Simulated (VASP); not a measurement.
A run of VASP 6.6.1 is set up as follows.

Contents of INCAR:

```
SYSTEM = Si
PREC = Accurate
ENCUT = 520
EDIFF = 1E-6
ISMEAR = -1
SIGMA = 0.05
LREAL = .False.
LASPH = .True.
NELM = 100
ALGO = Normal
ISIF = 2
LWAVE = .False.
LCHARG = .True.
GGA = RP
IVDW = 12
LELF = .True.
LVHAR = .True.
NBANDS = 11
```

File KPOINTS:

```
Automatic mesh
0
Gamma
  8 8 8
  0 0 0
```

Contents of POSCAR:

```
Si
1.0
    0.0000000000      2.7576691254      2.7576691254
    2.7576691254      0.0000000000      2.7576691254
    2.7576691254      2.7576691254      0.0000000000
Si
2
Direct
    0.5000000000      0.5000000000      0.5000000000
    0.7500000000      0.7500000000      0.7500000000
```

Potentials or basis: VASP PAW PBE potentials, release 64 (Si).

Run with:

```bash
$ cat potpaw_PBE.64/Si/POTCAR > POTCAR
$ mpirun -np 1 vasp_std > vasp.out
```

Q: Estimate the band gap on the k mesh.

A: 0.75 eV, indirect (least direct gap 2.55 eV).

Q: What does it give for the pressure?

A: -8.9 GPa.

Q: What does it give for the dispersion energy per atom?

A: -1.142 eV.

Caveat: the PAW data sets were made with another functional, which shifts forces and pressure a little. A k mesh can miss the band edges.

Time and hardware: the RPBE+D3(BJ) single point behind this (2 atoms in its input) needed 11 s (wall time) on one MPI rank of AMD EPYC 7R13 (Zen 3). The host was shared with other jobs, which can slow a run.
